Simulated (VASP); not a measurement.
# YSc (P-6m2) in VASP: a series of runs

Runs on YSc. Level: r2SCAN. Tasks: single point.

Everything below comes from runs of VASP 6.6.1. Logs are shortened: lines on timing, memory, paths and dates and some standing lists are left out, and cuts for length are marked.

**1. The structure**

The structure is hexagonal, space group P-6m2 (No. 187). Conventional cell: a = 3.520 Å, b = 3.520 Å, c = 5.404 Å, α = 90.00°, β = 90.00°, γ = 120.00°. Y (site symmetry -6m2) is surrounded by 6 Sc at 3.38 Å and 6 Y at 3.52 Å. Around Sc (site symmetry -6m2) lie 6 Y at 3.38 Å and 6 Sc at 3.52 Å.

The cell comes from a database or a generator and needn't be the stable form of this composition.

**2. Single point, r2SCAN**

POSCAR reads:

```
YSc
1.0
    3.5201658294      0.0000000000      0.0000000000
   -1.7600829147      3.0485530338      0.0000000000
    0.0000000000      0.0000000000      5.4041162200
Y Sc
1 1
Direct
    0.0000000000      0.0000000000      0.0000000000
    0.3333333300      0.6666666700      0.5000000000
```

INCAR.step1 reads:

```
SYSTEM = YSc
ALGO     = Normal         ! electronic algorithm
EDIFF    = 1E-4           ! SCF threshold, eV
ENCUT    = 520            ! plane-wave cutoff, eV
GGA      = PE             ! functional
ISMEAR   = 0              ! smearing method
LASPH    = .True.         ! aspherical terms in the spheres
LCHARG   = .False.        ! write CHGCAR
LREAL    = .False.        ! projectors in reciprocal space
LWAVE    = .True.         ! write WAVECAR
NBANDS   = 18             ! bands
NELM     = 100            ! most SCF steps
PREC     = Accurate       ! precision mode
SIGMA    = 0.1            ! smearing width, eV
```

INCAR.step2 reads:

```
SYSTEM = YSc
ALGO     = Normal         ! electronic algorithm
EDIFF    = 1E-6           ! SCF threshold, eV
ENCUT    = 520            ! plane-wave cutoff, eV
ISIF     = 2              ! what is computed and relaxed
ISMEAR   = 0              ! smearing method
ISTART   = 1            
LASPH    = .True.         ! aspherical terms in the spheres
LCHARG   = .False.        ! write CHGCAR
LMIXTAU  = .True.       
LREAL    = .False.        ! projectors in reciprocal space
LWAVE    = .False.        ! write WAVECAR
METAGGA  = R2SCAN         ! meta-GGA
NBANDS   = 18             ! bands
NELM     = 100            ! most SCF steps
PREC     = Accurate       ! precision mode
SIGMA    = 0.1            ! smearing width, eV
```

KPOINTS reads:

```
k-points
0
Gamma
  15 15 8
  0 0 0
```

Potentials or basis: VASP PAW PBE potentials, release 64 (Y_sv, Sc_sv).

Launch:

```bash
cat potpaw_PBE.64/Y_sv/POTCAR potpaw_PBE.64/Sc_sv/POTCAR > POTCAR
cp INCAR.step1 INCAR
mpirun -np 1 vasp_std > vasp.out
cp INCAR.step2 INCAR
mpirun -np 1 vasp_std > vasp.out
```

OUTCAR:

```text
SYSTEM = YSc
   EDIFF = 1E-6
   ENCUT = 520
   ISIF = 2
   ISMEAR = 0
   ISTART = 1
   LASPH = .True.
   LREAL = .False.
   METAGGA = R2SCAN
   NELM = 100
   PREC = Accurate

 ion  position               nearest neighbor table
   1  0.000  0.000  0.000-   2 3.38   2 3.38   2 3.38   2 3.38   2 3.38   2 3.38
   2  0.333  0.667  0.500-   1 3.38   1 3.38   1 3.38   1 3.38   1 3.38   1 3.38

  LATTYP: Found a hexagonal cell.
 ALAT       =     3.5201658294
 C/A-ratio  =     1.5351879661

  Lattice vectors:

 A1 = (   3.5201658294,   0.0000000000,   0.0000000000)
 A2 = (  -1.7600829147,   3.0485530338,   0.0000000000)
 A3 = (   0.0000000000,   0.0000000000,   5.4041162200)

Analysis of symmetry for initial positions (statically):
=====================================================================
 Subroutine PRICEL returns:
 Original cell was already a primitive cell.

 Routine SETGRP: Setting up the symmetry group for a
 hexagonal supercell.

 Subroutine GETGRP returns: Found 12 space group operations
 (whereof 12 operations were pure point group operations)
 out of a pool of 24 trial point group operations.

The static configuration has the point symmetry D_3h.

Analysis of symmetry for dynamics (positions and initial velocities):
=====================================================================
 Subroutine PRICEL returns:
 Original cell was already a primitive cell.

 Routine SETGRP: Setting up the symmetry group for a
 hexagonal supercell.

 Subroutine GETGRP returns: Found 12 space group operations
 (whereof 12 operations were pure point group operations)
 out of a pool of 24 trial point group operations.

The dynamic configuration has the point symmetry D_3h.

 Subroutine INISYM returns: Found 12 space group operations
 (whereof 12 operations are pure point group operations),
 and found     1 'primitive' translations

----------------------------------------------------------------------------------------

                                     Primitive cell

  volume of cell :      57.9938

  direct lattice vectors                    reciprocal lattice vectors
     3.520165829  0.000000000  0.000000000     0.284077526  0.164012236  0.000000000
    -1.760082915  3.048553034  0.000000000     0.000000000  0.328024472  0.000000000
     0.000000000  0.000000000  5.404116220     0.000000000  0.000000000  0.185044133

  length of vectors
     3.520165829  3.520165829  5.404116220     0.328024472  0.328024472  0.185044133

  position of ions in fractional coordinates (direct lattice)
     0.000000000  0.000000000  0.000000000
     0.333333330  0.666666670  0.500000000

  ion indices of the primitive-cell ions
   primitive index   ion index
                 1           1
                 2           2

----------------------------------------------------------------------------------------

 KPOINTS: k-points

Automatic generation of k-mesh.
 Grid dimensions read from file:
 generate k-points for:   15   15    8

 Generating k-lattice:

  Cartesian coordinates                     Fractional coordinates (reciprocal lattice)
     0.018938502  0.010934149  0.000000000     0.066666667  0.000000000  0.000000000
     0.000000000  0.021868298  0.000000000     0.000000000  0.066666667  0.000000000
     0.000000000  0.000000000  0.023130517     0.000000000  0.000000000  0.125000000

  Length of vectors
     0.021868298  0.021868298  0.023130517

  Shift w.r.t. Gamma in fractional coordinates (k-lattice)
     0.000000000  0.000000000  0.000000000

 Subroutine IBZKPT returns following result:
 ===========================================

 Found    135 irreducible k-points:

 Following reciprocal coordinates:
            Coordinates               Weight
  0.000000  0.000000  0.000000      1.000000
  0.066667  0.000000  0.000000      6.000000
  0.133333 -0.000000  0.000000      6.000000
  0.200000 -0.000000  0.000000      6.000000
  0.266667 -0.000000  0.000000      6.000000
  0.333333  0.000000  0.000000      6.000000
[... 16 lines left out ...]
  0.333333  0.200000  0.000000     12.000000
  0.400000  0.200000  0.000000      6.000000
 [... further k-points ...]
   k-points           NKPTS =    135   k-points in BZ     NKDIM =    135   number of bands    NBANDS=     18
   number of dos      NEDOS =    301   number of ions     NIONS =      2
   total plane-waves  NPLWV =  31360
   dimension x,y,z NGX =    28 NGY =   28 NGZ =   40
   dimension x,y,z NGXF=    56 NGYF=   56 NGZF=   80
   ions per type =               1   1
   NGX,Y,Z   is equivalent  to a cutoff of  13.22, 13.22, 12.31 a.u.
   NGXF,Y,Z  is equivalent  to a cutoff of  26.45, 26.45, 24.61 a.u.
 SYSTEM =  YSc
   PREC   = accura    normal or accurate (medium, high low for compatibility)
   ISTART =      1    job   : 0-new  1-cont  2-samecut
   ICHARG =      0    charge: 1-file 2-atom 10-const
   ISPIN  =      1    spin polarized calculation?
   LNONCOLLINEAR =      F non collinear calculations
   LSORBIT =      F    spin-orbit coupling
   LASPH  =      T    aspherical Exc in radial PAW
   ENCUT  =  520.0 eV  38.22 Ry    6.18 a.u.   6.55  6.55 10.05*2*pi/ulx,y,z
   NELM   =    100;   NELMIN=  2; NELMDL=  0     # of ELM steps
   EDIFF  = 0.1E-05   stopping-criterion for ELM
   LREAL  =      F    real-space projection
   EDIFFG = 0.1E-04   stopping-criterion for IOM
   NSW    =      0    number of steps for IOM
   IBRION =     -1    ionic relax: 0-MD 1-quasi-New 2-CG
   NFREE  =      0    steps in history (QN), initial steepest desc. (CG)
   ISIF   =      2    stress and relaxation
   ISYM   =      2    0-nonsym 1-usesym 2-fastsym
   POTIM  = 0.5000    time-step for ionic-motion
   TEBEG  =    0.0;   TEEND  =   0.0 temperature during run
   PSTRESS=    0.0 pullay stress
   NELECT =      22.0000    total number of electrons
   NUPDOWN=      -1.0000    fix difference up-down
   EMIN   =  10.00;   EMAX   =-10.00  energy-range for DOS
   EFERMI =   0.00;   METHOD = LEGACY
   ISMEAR =     0;   SIGMA  =   0.10  broadening in eV -4-tet -1-fermi 0-gaus
   EFERMI_NEDOS =   21; number of points for ismear=-14 and -15
   IALGO  =     38    algorithm
   IMIX   =      4    mixing-type and parameters
     AMIX     =   0.40;   BMIX     =  1.00
     AMIX_MAG =   1.60;   BMIX_MAG =  1.00
  volume/ion in A,a.u.               =      29.00       195.68
  Fermi-wavevector in a.u.,A,eV,Ry     =   1.185101  2.239515 19.108884  1.404463
  Thomas-Fermi vector in A             =   2.321301
   LORBIT       =      0    0 simple, 1 ext, 2 COOP (PROOUT), +10 PAW based schemes
   METAGGA = R2SCAN    functional components
   LHFCALC =     F    Hartree Fock is set to
   AEXX    =    0.0000 exact exchange contribution
   IVDW    =     0    specifies the selected vdW correction
   LEPSILON=     F    determine dielectric tensor
   LRPA    =     F    only Hartree local field effects (RPA)
 non-spin polarized calculation
 Gauss-broadening in eV      SIGMA  =   0.10
  energy-cutoff  :      520.00
  volume of cell :       57.99
 maximum number of plane-waves:      1604
 NGX is ok and might be reduce to    28
   NGX = 13   NGY = 13   NGZ = 21

 number of electron      22.0000002 magnetization

 Free energy of the ion-electron system (eV)
  ---------------------------------------------------
  ext. energy  EPLUGINS =         0.00000000
  ---------------------------------------------------
  free energy    TOTEN  =       -31.52580868 eV

  energy without entropy =      -31.50712927  energy(sigma->0) =      -31.51646897

 E-fermi :   3.2750     XC(G=0): -10.2656

 val. band max:        3.2742511805   @ k =   0.3333   0.1333   0.2500
 cond. band min:       3.2759524799   @ k =   0.2000   0.2000   0.3750
 fundamental gap:      0.0017012994
 Fermi energy:         3.2749698353

 k-point     1 :       0.0000    0.0000    0.0000
  band No.  band energies     occupation
      1     -48.5520      2.00000
      2     -40.6265      2.00000
      3     -26.2331      2.00000
      4     -26.1057      2.00000
      5     -26.1056      2.00000
      6     -20.0035      2.00000
[... 10 lines left out ...]
     17       5.8557      0.00000
     18       5.8557      0.00000

 k-point     2 :       0.0667    0.0000    0.0000
  band No.  band energies     occupation
      1     -48.5514      2.00000
      2     -40.6240      2.00000
      3     -26.2320      2.00000
      4     -26.1121      2.00000
      5     -26.1072      2.00000
      6     -20.0004      2.00000
[... 10 lines left out ...]
     17       5.8267      0.00000
     18       5.9477      0.00000

 k-point     3 :       0.1333   -0.0000    0.0000
  band No.  band energies     occupation
      1     -48.5495      2.00000
      2     -40.6168      2.00000
      3     -26.2286      2.00000
      4     -26.1303      2.00000
      5     -26.1116      2.00000
      6     -19.9915      2.00000
[... 10 lines left out ...]
     17       5.9205      0.00000
     18       6.2222      0.00000

 k-point     4 :       0.2000   -0.0000    0.0000
  band No.  band energies     occupation
      1     -48.5466      2.00000
      2     -40.6062      2.00000
      3     -26.2238      2.00000
      4     -26.1570      2.00000
      5     -26.1180      2.00000
      6     -19.9783      2.00000
[... 375 lines left out ...]
      4     -26.2075      2.00000
      5     -26.1603      2.00000
      6     -20.1428      2.00000
[... 10 lines left out ...]
     17       6.8879      0.00000
     18       8.0140      0.00000

 k-point    23 :       0.3333    0.2000    0.0000
  band No.  band energies     occupation
      1     -48.5357      2.00000
      2     -40.5648      2.00000
      3     -26.2326      2.00000
      4     -26.2049      2.00000
      5     -26.1697      2.00000
      6     -20.1734      2.00000
[... 10 lines left out ...]
     17       7.1800      0.00000
     18       7.9677      0.00000

 k-point    24 :       0.4000    0.2000    0.0000
  band No.  band energies     occupation
      1     -48.5351      2.00000
      2     -40.5627      2.00000
      3     -26.2355      2.00000
      4     -26.2039      2.00000
      5     -26.1731      2.00000
      6     -20.1838      2.00000
[... 10 lines left out ...]
     17       7.3062      0.00000
     18       7.9523      0.00000

 [... further k-points ...]

------------------------ aborting loop because EDIFF is reached ----------------------------------------

  FORCE on cell =-STRESS in cart. coord.  units (eV):
  Direction    XX          YY          ZZ          XY          YZ          ZX
  --------------------------------------------------------------------------------------
  -------------------------------------------------------------------------------------
  Total        0.0273585      0.0273585      0.1995387      0.0000000      0.0000000     -0.0000000
  in kB        0.7558251      0.7558251      5.5125953      0.0000000      0.0000000     -0.0000000
  external PRESSURE =       2.3414152 kB  Pullay stress =       0.0000000 kB

 VOLUME and BASIS-vectors are now :
 -----------------------------------------------------------------------------
  energy-cutoff  :      520.00
  volume of cell :       57.99
      direct lattice vectors                 reciprocal lattice vectors
     3.520165829  0.000000000  0.000000000     0.284077526  0.164012236  0.000000000
    -1.760082915  3.048553034  0.000000000     0.000000000  0.328024472  0.000000000
     0.000000000  0.000000000  5.404116220     0.000000000  0.000000000  0.185044133

 POSITION                                       TOTAL-FORCE (eV/Angst)
 -----------------------------------------------------------------------------------
      0.00000      0.00000      0.00000        -0.000000      0.000000      0.000000
     -0.00000      2.03237      2.70206         0.000000      0.000000      0.000000
 -----------------------------------------------------------------------------------
    total drift:                                0.000020     -0.000012     -0.000000

  FREE ENERGIE OF THE ION-ELECTRON SYSTEM (eV)
  ---------------------------------------------------
  free  energy   TOTEN  =       -31.5258086754 eV

  energy  without entropy=      -31.5071292739  energy(sigma->0) =      -31.51646897
```

Run time: 3.7 min. Hardware: 1 thread of Intel Xeon 6975P-C (Granite Rapids), shared host; peak memory 0.31 GiB.

What came out:

- Free energy: -31.5258 eV
- Pressure: 0.2 GPa
- Band gap on the k mesh: none (metal or under the smearing width)

Levels at points of the mesh, in eV from the Fermi level:
```csv
k point,band 9,band 10,band 11,band 12,band 13,band 14
"(0.00, 0.00, 0.00)",-5.15,-1.76,0.75,1.69,1.69,2.15
"(0.00, 0.00, 0.50)",-3.58,-3.54,1.00,1.23,1.56,1.56
```

Caveat: the PAW data sets were made with another functional, which shifts forces and pressure a little.

**3. Single point, r2SCAN**

POSCAR, as its differences from that of step 2:

```diff
@@ -9,2 +9,2 @@
     0.0000000000      0.0000000000      0.0000000000
-    0.3333333300      0.6666666700      0.5000000000
+    0.3333333333      0.6666666667      0.5000000000
```

INCAR.step1 reads:

```
SYSTEM = YSc
  PREC = Accurate
  ENCUT = 520
  ISMEAR = 0
  SIGMA = 0.1
  LREAL = .FALSE.
  LASPH = .TRUE.
  NELM = 100
  NBANDS = 18
  GGA = PE
  ALGO = Normal
  EDIFF = 1E-4
  LWAVE = .TRUE.
  LCHARG = .FALSE.
```

INCAR.step2 reads:

```
SYSTEM = YSc
  PREC = Accurate
  ENCUT = 520
  EDIFF = 1E-6
  ISMEAR = 0
  SIGMA = 0.1
  LREAL = .FALSE.
  LASPH = .TRUE.
  NELM = 100
  ALGO = Normal
  ISIF = 2
  LWAVE = .FALSE.
  LCHARG = .TRUE.
  METAGGA = R2SCAN
  LMIXTAU = .TRUE.
  LELF = .TRUE.
  LVHAR = .TRUE.
  NBANDS = 18
  ISTART = 1
```

KPOINTS reads:

```
regular mesh
0
G
  9 9 6
  0 0 0
```

Potentials or basis: VASP PAW PBE potentials, release 64 (Y_sv, Sc_sv).

Launch:

```bash
cat potpaw_PBE.64/Y_sv/POTCAR potpaw_PBE.64/Sc_sv/POTCAR > POTCAR
cp INCAR.step1 INCAR
mpirun -np 1 vasp_std > vasp.out
cp INCAR.step2 INCAR
mpirun -np 1 vasp_std > vasp.out
```

Wall time 84 s (1 thread of Intel Xeon 6975P-C (Granite Rapids), shared host); peak memory 0.23 GiB.

Results (log left out):

```
Free energy            : -31.5273 eV
Pressure               : 0.2 GPa
Band gap on the k mesh : none (metal or under the smearing width)
```

Stress tensor (GPa, compression positive):
```
0.07 0.00 0.00
0.00 0.07 0.00
0.00 0.00 0.44
```

Levels at points of the mesh, in eV from the Fermi level:
```csv
k point,band 8,band 9,band 10,band 11,band 12,band 13,band 14,band 15
"(0.00, 0.00, 0.00)",-22.98,-5.16,-1.77,0.74,1.68,1.68,2.14,2.40
"(0.00, 0.00, 0.50)",-22.98,-3.58,-3.55,0.99,1.22,1.55,1.55,1.75
```

Caveat: the PAW data sets were made with another functional, which shifts forces and pressure a little.

**4. Single point, r2SCAN**

POSCAR is that of step 3.

INCAR.step1 reads:

```
PREC     = Accurate       # precision mode
ENCUT    = 520            # plane-wave cutoff, eV
ISMEAR   = 0              # smearing method
SIGMA    = 0.1            # smearing width, eV
LREAL    = False          # projectors in reciprocal space
LASPH    = True           # aspherical terms in the spheres
NELM     = 100            # most SCF steps
NBANDS   = 18             # bands
GGA      = PE             # functional
ALGO     = Normal         # electronic algorithm
EDIFF    = 1E-4           # SCF threshold, eV
LWAVE    = True           # write WAVECAR
LCHARG   = False          # write CHGCAR
```

INCAR.step2 reads:

```
PREC     = Accurate       # precision mode
ENCUT    = 520            # plane-wave cutoff, eV
EDIFF    = 1E-6           # SCF threshold, eV
ISMEAR   = 0              # smearing method
SIGMA    = 0.1            # smearing width, eV
LREAL    = False          # projectors in reciprocal space
LASPH    = True           # aspherical terms in the spheres
NELM     = 100            # most SCF steps
ALGO     = Normal         # electronic algorithm
ISIF     = 2              # what is computed and relaxed
LWAVE    = False          # write WAVECAR
LCHARG   = False          # write CHGCAR
METAGGA  = R2SCAN         # meta-GGA
LMIXTAU  = True         
NBANDS   = 18             # bands
ISTART   = 1
```

KPOINTS reads:

```
Automatic mesh
0
Gamma
  3 3 1
```

Launch:

```bash
cat potpaw_PBE.64/Y_sv/POTCAR potpaw_PBE.64/Sc_sv/POTCAR > POTCAR
cp INCAR.step1 INCAR
mpirun -np 1 vasp_std > vasp.out
cp INCAR.step2 INCAR
mpirun -np 1 vasp_std > vasp.out
```

Run time: 19 s. Hardware: 1 thread of Intel Xeon 6975P-C (Granite Rapids), shared host; peak memory 0.19 GiB.

It converged, with:

```
Free energy            : -31.7347 eV
Pressure               : -4.2 GPa
Band gap on the k mesh : none (metal or under the smearing width)
```

Stress tensor (GPa, compression positive):
```
-1.78  0.00  0.00
 0.00 -1.78  0.00
 0.00  0.00 -8.95
```

Levels at points of the mesh, in eV from the Fermi level:
```csv
k point,band 8,band 9,band 10,band 11,band 12,band 13,band 14,band 15
"(0.00, 0.00, 0.00)",-22.48,-4.78,-1.38,1.12,2.04,2.04,2.56,2.85
```

Caveat: the k mesh is coarse (spacing up to 1.16 Å⁻¹), so the values aren't converged; the PAW data sets were made with another functional, which shifts forces and pressure a little.

**5. Single point, r2SCAN**

POSCAR is that of step 4.

INCAR.step1 reads:

```
SYSTEM = YSc
PREC = Accurate
ENCUT = 520
ISMEAR = 0
SIGMA = 0.1
LREAL = .FALSE.
LASPH = .TRUE.
NELM = 100
NBANDS = 18
GGA = PE
ALGO = Normal
EDIFF = 1E-4
LWAVE = .TRUE.
LCHARG = .FALSE.
```

INCAR.step2 reads:

```
SYSTEM = YSc
PREC = Accurate
ENCUT = 520
EDIFF = 1E-6
ISMEAR = 0
SIGMA = 0.1
LREAL = .FALSE.
LASPH = .TRUE.
NELM = 100
ALGO = Normal
ISIF = 2
LWAVE = .FALSE.
LCHARG = .FALSE.
METAGGA = R2SCAN
LMIXTAU = .TRUE.
NBANDS = 18
ISTART = 1
```

KPOINTS reads:

```
Automatic mesh
0
G
  15 15 10
  0 0 0
```

Launch:

```bash
cat potpaw_PBE.64/Y_sv/POTCAR potpaw_PBE.64/Sc_sv/POTCAR > POTCAR
cp INCAR.step1 INCAR
mpirun -np 1 vasp_std > vasp.out
cp INCAR.step2 INCAR
mpirun -np 1 vasp_std > vasp.out
```

Run time: 4.3 min. Hardware: 1 thread of Intel Xeon 6975P-C (Granite Rapids), shared host; peak memory 0.34 GiB.

Results (log left out):

```
Free energy            : -31.5258 eV
Pressure               : 0.2 GPa
Band gap on the k mesh : none (metal or under the smearing width)
```

Stress tensor (GPa, compression positive):
```
0.09 0.00 0.00
0.00 0.09 0.00
0.00 0.00 0.56
```

Levels at points of the mesh, in eV from the Fermi level:
```tsv
k point	band 9	band 10	band 11	band 12	band 13	band 14
(0.00, 0.00, 0.00)	-5.16	-1.77	0.75	1.68	1.68	2.15
(0.00, 0.00, 0.50)	-3.58	-3.55	1.00	1.23	1.56	1.56
```

Caveat: the PAW data sets were made with another functional, which shifts forces and pressure a little.

**6. Overview**

| k mesh | mesh quality | gap on the mesh (eV) | pressure (GPa) |
| --- | --- | --- | --- |
| 15 × 15 × 8 | not flagged | none | 0.2 |
| 9 × 9 × 6 | not flagged | none | 0.2 |
| 3 × 3 × 1 | coarse | none | -4.2 |
| 15 × 15 × 10 | not flagged | none | 0.2 |

Alike in all rows: task single point; level r2SCAN; potentials or basis VASP PAW PBE potentials, release 64 (Y_sv, Sc_sv); no spin polarisation; cell as given; cutoff (eV) 520; smearing gaussian 0.1 eV.

Caveats: some runs use coarse meshes; the PAW data sets were made with another functional, which shifts forces and pressure a little.

Total energies depend on the potentials used, so only differences within one code and one set of settings carry meaning.
